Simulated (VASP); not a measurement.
Crystal: LaSi3Ru.

```xyz
5
Lattice="-2.1327 2.1327 4.9822 2.1327 -2.1327 4.9822 2.1327 2.1327 -4.9822" Properties=species:S:1:pos:R:3 pbc="T T T"
La    0.0000    0.0000    9.9574
Si    0.0000    0.0000    4.1624
Si    2.1327    0.0000    2.5974
Si    0.0000    2.1327    2.5974
Ru    0.0000    0.0000    6.5332
```

The cell is a database's computed one.

| Item | Value |
| --- | --- |
| Program | VASP 6.6.1 |
| Task | relaxation of cell and atoms |
| Functional | RPBE |
| Potentials or basis | VASP PAW PBE potentials, release 64 (La, Si, Ru_pv) |
| Cutoff | 600 eV |
| k mesh | 12 × 12 × 12 |
| Occupations | methfessel-paxton, width 0.1 eV |
| Spin | no spin polarisation |

At the start: pressure 2.7 GPa; volume 18.13 Å³/atom.

**Question.** Where does the relaxation end?

**Answer.** Over 8 steps the energy falls by 3.3 meV/atom and the volume is 18.50 Å³/atom (+2.1 %); space group I4mm (No. 107, to 0.05 Å).

Step by step:
```csv
step,energy change (eV),largest force (eV/Å),pressure (GPa),volume (Å³)
1,0.0000,0.1312,2.70,90.65
2,0.0031,0.1592,-2.72,94.71
3,-0.0164,0.0330,-0.01,92.56
4,-0.0164,0.0320,0.04,92.52
5,-0.0165,0.0227,0.04,92.51
6,-0.0165,0.0152,0.05,92.50
7,-0.0165,0.0103,0.05,92.50
8,-0.0165,0.0081,0.05,92.51
```

Final structure:
```yaml
crystal:
  lattice:
    - [-2.14614, 2.14614, 5.02108]
    - [2.14614, -2.14614, 5.02108]
    - [2.14614, 2.14614, -5.02108]
  atoms:
    - { symbol: La, position: [0.99900, 0.99900, 0.00000] }
    - { symbol: Si, position: [0.41740, 0.41740, 0.00000] }
    - { symbol: Si, position: [0.26108, 0.76108, 0.50000] }
    - { symbol: Si, position: [0.76108, 0.26108, 0.50000] }
    - { symbol: Ru, position: [0.65545, 0.65545, 0.00000] }
```

Caveat: the PAW data sets were made with another functional, which shifts forces and pressure a little.

Timing: the RPBE cell relaxation behind this (5 atoms in its input) took 25 min (wall time) on 2 MPI ranks of Intel Xeon Platinum 8488C (Sapphire Rapids). The command was `mpirun -np 2 vasp_std > vasp.out`. The host was shared with other jobs.
